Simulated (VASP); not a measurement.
# AlOs (Pm-3m) in VASP: elastic constants with PBEsol

Aim: the elastic constants of AlOs with PBEsol.

Everything below comes from runs of VASP 6.6.1. Logs are shortened: lines on timing, memory, paths and dates and some standing lists are left out, and cuts for length are marked.

### Step 1. The cell of the first run

Symmetry: Pm-3m, No. 221, cubic system. Conventional cell: a = 2.993 Å, b = 2.993 Å, c = 2.993 Å, α = 90.00°, β = 90.00°, γ = 90.00°. Within 3.4 Å of Al (site symmetry m-3m) lie 8 Os at 2.59 Å and 6 Al at 2.99 Å. Os (site symmetry m-3m) has 8 Al at 2.59 Å and 6 Os at 2.99 Å within 3.4 Å.

### Step 2. Elastic constants, PBEsol

INCAR reads:

```
PREC = Accurate ; ENCUT = 600
EDIFF = 1E-8 ; ISMEAR = -1
SIGMA = 0.08 ; LREAL = False
LASPH = True ; NELM = 80
ALGO = Normal ; ISIF = 3
LWAVE = False ; LCHARG = False
GGA = PS ; NBANDS = 12
IBRION = 6 ; NFREE = 2
POTIM = 0.015 ; NSW = 1
```

KPOINTS reads:

```
Automatic mesh
0
Gamma
  16 16 16
```

POSCAR reads:

```
AlOs
1.0
    2.9933022622      0.0000000000      0.0000000000
    0.0000000000      2.9933022622      0.0000000000
    0.0000000000      0.0000000000      2.9933022622
Al Os
1 1
Direct
    0.0000000000      0.0000000000      0.0000000000
    0.5000000000      0.5000000000      0.5000000000
```

Potentials or basis: VASP PAW PBE potentials, release 64 (Al, Os).

Launch:

```bash
$ cat potpaw_PBE.64/Al/POTCAR potpaw_PBE.64/Os/POTCAR > POTCAR
$ mpirun -np 1 vasp_std > vasp.out
```

OUTCAR:

```text
PREC = Accurate
   ENCUT = 600
   EDIFF = 1E-8
   ISMEAR = -1
   LREAL = False
   LASPH = True
   NELM = 80
   ISIF = 3
   GGA = PS
   IBRION = 6
   NFREE = 2
   POTIM = 0.015
   NSW = 1

 ion  position               nearest neighbor table
   1  0.000  0.000  0.000-   2 2.59   2 2.59   2 2.59   2 2.59   2 2.59   2 2.59   2 2.59   2 2.59

   2  0.500  0.500  0.500-   1 2.59   1 2.59   1 2.59   1 2.59   1 2.59   1 2.59   1 2.59   1 2.59

  LATTYP: Found a simple cubic cell.
 ALAT       =     2.9933022622

  Lattice vectors:

 A1 = (   2.9933022622,   0.0000000000,   0.0000000000)
 A2 = (   0.0000000000,   2.9933022622,   0.0000000000)
 A3 = (   0.0000000000,   0.0000000000,   2.9933022622)

Analysis of symmetry for initial positions (statically):
=====================================================================
 Subroutine PRICEL returns:
 Original cell was already a primitive cell.

 Routine SETGRP: Setting up the symmetry group for a
 simple cubic supercell.

 Subroutine GETGRP returns: Found 48 space group operations
 (whereof 48 operations were pure point group operations)
 out of a pool of 48 trial point group operations.

The static configuration has the point symmetry O_h .

Analysis of symmetry for dynamics (positions and initial velocities):
=====================================================================
 Subroutine PRICEL returns:
 Original cell was already a primitive cell.

 Routine SETGRP: Setting up the symmetry group for a
 simple cubic supercell.

 Subroutine GETGRP returns: Found 48 space group operations
 (whereof 48 operations were pure point group operations)
 out of a pool of 48 trial point group operations.

The dynamic configuration has the point symmetry O_h .

 Subroutine INISYM returns: Found 48 space group operations
 (whereof 48 operations are pure point group operations),
 and found     1 'primitive' translations

----------------------------------------------------------------------------------------

                                     Primitive cell

  volume of cell :      26.8196

  direct lattice vectors                    reciprocal lattice vectors
     2.993302262  0.000000000  0.000000000     0.334079192  0.000000000  0.000000000
     0.000000000  2.993302262  0.000000000     0.000000000  0.334079192  0.000000000
     0.000000000  0.000000000  2.993302262     0.000000000  0.000000000  0.334079192

  length of vectors
     2.993302262  2.993302262  2.993302262     0.334079192  0.334079192  0.334079192

  position of ions in fractional coordinates (direct lattice)
     0.000000000  0.000000000  0.000000000
     0.500000000  0.500000000  0.500000000

  ion indices of the primitive-cell ions
   primitive index   ion index
                 1           1
                 2           2

----------------------------------------------------------------------------------------

 KPOINTS: Automatic mesh

Automatic generation of k-mesh.
 Grid dimensions read from file:
 generate k-points for:   16   16   16

 Generating k-lattice:

  Cartesian coordinates                     Fractional coordinates (reciprocal lattice)
     0.020879949  0.000000000  0.000000000     0.062500000  0.000000000  0.000000000
     0.000000000  0.020879949  0.000000000     0.000000000  0.062500000  0.000000000
[... 112 lines left out ...]
  Direction    XX          YY          ZZ          XY          YZ          ZX
  --------------------------------------------------------------------------------------
  -------------------------------------------------------------------------------------
  Total        0.0924737      0.0924737      0.0924737      0.0000000     -0.0000000      0.0000000
  in kB        5.5242997      5.5242997      5.5242997      0.0000000     -0.0000000      0.0000000
  external PRESSURE =       5.5242997 kB  Pullay stress =       0.0000000 kB
[... 89 lines left out ...]
  FREE ENERGIE OF THE ION-ELECTRON SYSTEM (eV)
  ---------------------------------------------------
  free  energy   TOTEN  =       -17.0832130979 eV

  energy  without entropy=      -17.0551269287  energy(sigma->0) =      -17.06917001

[... ionic steps 4 to 14 ...]

--------------------------------------- Ionic step       15  -------------------------------------------

 number of electron      11.0000001 magnetization

------------------------ aborting loop because EDIFF is reached ----------------------------------------
[... 67 lines left out ...]
--------------------------------------- Ionic step       17  -------------------------------------------

 number of electron      11.0000001 magnetization

 Free energy of the ion-electron system (eV)
  ---------------------------------------------------
  ext. energy  EPLUGINS =         0.00000000
  ---------------------------------------------------
  free energy    TOTEN  =       -17.09090498 eV

  energy without entropy =      -17.06220634  energy(sigma->0) =      -17.07655566

 E-fermi :   8.9611     XC(G=0): -12.7369

 val. band max:        8.9558399177   @ k =   0.3750   0.3750   0.3125
 cond. band min:       8.9663887348   @ k =   0.4375   0.1250   0.5000
 fundamental gap:      0.0105488171
 Fermi energy:         8.9610611559

 k-point     1 :       0.0000    0.0000    0.0000
  band No.  band energies     occupation
      1      -2.0198      2.00000
      2       4.7309      2.00000
      3       4.7311      2.00000
      4       9.3737      0.01144
      5       9.3740      0.01140
      6       9.3740      0.01140
      7      14.5880      0.00000
      8      14.5880      0.00000
      9      14.5881      0.00000
     10      20.5246      0.00000
     11      20.5250      0.00000
     12      22.2401      0.00000
[... 331 lines left out ...]
 k-point    24 :       0.5000    0.1250    0.0000
  band No.  band energies     occupation
      1       2.0490      2.00000
      2       2.9154      2.00000
      3       5.8316      2.00000
      4       7.0226      2.00000
      5       7.1768      2.00000
      6       9.3223      0.02164
      7      11.5640      0.00000
      8      16.4576      0.00000
      9      17.8547      0.00000
     10      20.4013      0.00000
     11      20.5952      0.00000
     12      21.8103      0.00000

 [... further k-points ...]

------------------------ aborting loop because EDIFF is reached ----------------------------------------

  FORCE on cell =-STRESS in cart. coord.  units (eV):
  Direction    XX          YY          ZZ          XY          YZ          ZX
  --------------------------------------------------------------------------------------
  -------------------------------------------------------------------------------------
  Total        0.0939301      0.0978012      0.0978012      0.0000000      0.0000000      0.0000000
  in kB        5.6112994      5.8425596      5.8425596      0.0000000      0.0000000      0.0000000
  external PRESSURE =       5.7654729 kB  Pullay stress =       0.0000000 kB
[... 17 lines left out ...]
  FREE ENERGIE OF THE ION-ELECTRON SYSTEM (eV)
  ---------------------------------------------------
  free  energy   TOTEN  =       -17.0909049832 eV

  energy  without entropy=      -17.0622063366  energy(sigma->0) =      -17.07655566

 INTERNAL STRAIN TENSORS FROM STRAINED CELLS
 ============================================

 INTERNAL STRAIN TENSOR FOR ION    1 for displacements in x,y,z  (eV/Angst):
          X           Y           Z          XY          YZ          ZX
  --------------------------------------------------------------------------------
  x     0.00000     0.00000     0.00000     0.00000     0.00000    -0.00000
  y     0.00000     0.00000     0.00000     0.00000     0.00000     0.00000
  z     0.00000     0.00000     0.00000     0.00000     0.00000     0.00000

 INTERNAL STRAIN TENSORS FROM DISPLACED ATOMS
 ============================================

 INTERNAL STRAIN TENSOR FOR ION    1 for displacements in x,y,z  (eV/Angst):
          X           Y           Z          XY          YZ          ZX
  --------------------------------------------------------------------------------
  x     0.00000     0.00000     0.00000     0.00000     0.00000     0.00000
  y     0.00000     0.00000     0.00000     0.00000     0.00000     0.00000
  z     0.00000     0.00000     0.00000     0.00000     0.00000     0.00000

 INTERNAL STRAIN TENSOR FOR ION    2 for displacements in x,y,z  (eV/Angst):
          X           Y           Z          XY          YZ          ZX
  --------------------------------------------------------------------------------
  x     0.00000     0.00000     0.00000     0.00000     0.00000     0.00000
  y     0.00000     0.00000     0.00000     0.00000     0.00000     0.00000
  z     0.00000     0.00000     0.00000     0.00000     0.00000     0.00000

 Eigenvectors and eigenvalues of the dynamical matrix
 ----------------------------------------------------

   1 f  =    9.859106 THz    61.946588 2PiTHz  328.864364 cm-1    40.773966 meV
             X         Y         Z           dx          dy          dz
      0.000000  0.000000  0.000000    -0.000000    0.935827    0.000000
      1.496651  1.496651  1.496651    -0.000000   -0.352460    0.000000
[... 21 lines left out ...]
   6 f/i=    0.000071 THz     0.000445 2PiTHz    0.002361 cm-1     0.000293 meV
             X         Y         Z           dx          dy          dz
      0.000000  0.000000  0.000000     0.000000    0.000000   -0.352460
      1.496651  1.496651  1.496651    -0.000000    0.000000   -0.935827

--------------------------------------------------------------------------------------------------------

 ELASTIC MODULI CONTR FROM IONIC RELAXATION (kBar)
 Direction    XX          YY          ZZ          XY          YZ          ZX
 --------------------------------------------------------------------------------
 XX           0.0000      0.0000      0.0000      0.0000      0.0000      0.0000
 YY           0.0000      0.0000      0.0000      0.0000      0.0000      0.0000
 ZZ           0.0000      0.0000      0.0000      0.0000      0.0000      0.0000
 XY           0.0000      0.0000      0.0000      0.0000      0.0000      0.0000
 YZ           0.0000      0.0000      0.0000      0.0000      0.0000      0.0000
 ZX           0.0000      0.0000      0.0000      0.0000      0.0000      0.0000
 --------------------------------------------------------------------------------

 TOTAL ELASTIC MODULI (kBar)
 Direction    XX          YY          ZZ          XY          YZ          ZX
 --------------------------------------------------------------------------------
 XX        3771.2636   1968.4015   1968.4015     -0.0000      0.0000      0.0000
 YY        1968.4015   3771.2636   1968.4015     -0.0000     -0.0000     -0.0000
 ZZ        1968.4015   1968.4015   3771.2636      0.0000     -0.0000      0.0000
 XY          -0.0000     -0.0000      0.0000   1654.0913      0.0000      0.0000
 YZ           0.0000     -0.0000     -0.0000      0.0000   1654.0913      0.0000
 ZX           0.0000     -0.0000      0.0000      0.0000      0.0000   1654.0913
 --------------------------------------------------------------------------------
```

Run time: 9.6 min. Hardware: 1 thread of Intel Xeon 6975P-C (Granite Rapids), shared host; peak memory 0.85 GiB.

Results:

| Item | Value |
| --- | --- |
| Elastic constants C11, C12, C44 | 377, 197, 165 GPa |
| Voigt bulk modulus | 257 GPa |
| Highest phonon frequency at Γ | 329 cm⁻¹ |

Phonon frequencies in cm⁻¹ (negative: imaginary):
```csv
q point,frequencies
"(0.000, 0.000, 0.000)",0 0 0 329 329 329
```

Elastic tensor in Voigt notation (GPa, in the Cartesian axes of the cell as first typed):
```
377 197 197   0   0   0
197 377 197   0   0   0
197 197 377   0   0   0
  0   0   0 165   0   0
  0   0   0   0 165   0
  0   0   0   0   0 165
```

Clamped-ion elastic tensor (GPa):
```
377 197 197   0   0   0
197 377 197   0   0   0
197 197 377   0   0   0
  0   0   0 165   0   0
  0   0   0   0 165   0
  0   0   0   0   0 165
```

Caveat: the PAW data sets were made with another functional, which shifts forces and pressure a little; spin-orbit coupling is left out, which moves the levels of the heavy elements.
